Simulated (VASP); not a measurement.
Energy against volume of BaZrO$_{3}$ (cubic perovskite). Method: PW91 GGA, VASP's PBE PAW potentials (set 64) (plane waves; VASP).

```
V (Å³/atom)  E (eV/atom)
-----------  -----------
14.274          -8.38005
14.730          -8.40235
15.185          -8.40942
15.641          -8.40359
16.096          -8.38680
```

**Question.** Fit a third-order Birch-Murnaghan equation of state.

**Answer.** 
- volume per atom = 15.19 Å³/atom
- bulk modulus = 1510 kbar
- pressure derivative of the bulk modulus = 4.49
- lattice constant a = 4.235 Å

Measured: bulk modulus 189 GPa (computed value off by -20.4 %), as given by M. Sepliarsky et al., Physical Review B (2023), arXiv:2212.03924; a 4.191 Å (computed value off by +1.0 %), as given by Evaestov et al., (2010), arXiv:1010.1170. The calculation is for a static lattice, while the measured bulk modulus, a hold thermal and zero-point effects, which lengthen a and lower the bulk modulus. They therefore don't explain the differences here, where the computed a is already longer and the computed bulk modulus already lower than measured.

The compound is BaZrO3 in the cubic perovskite structure. It was relaxed first.
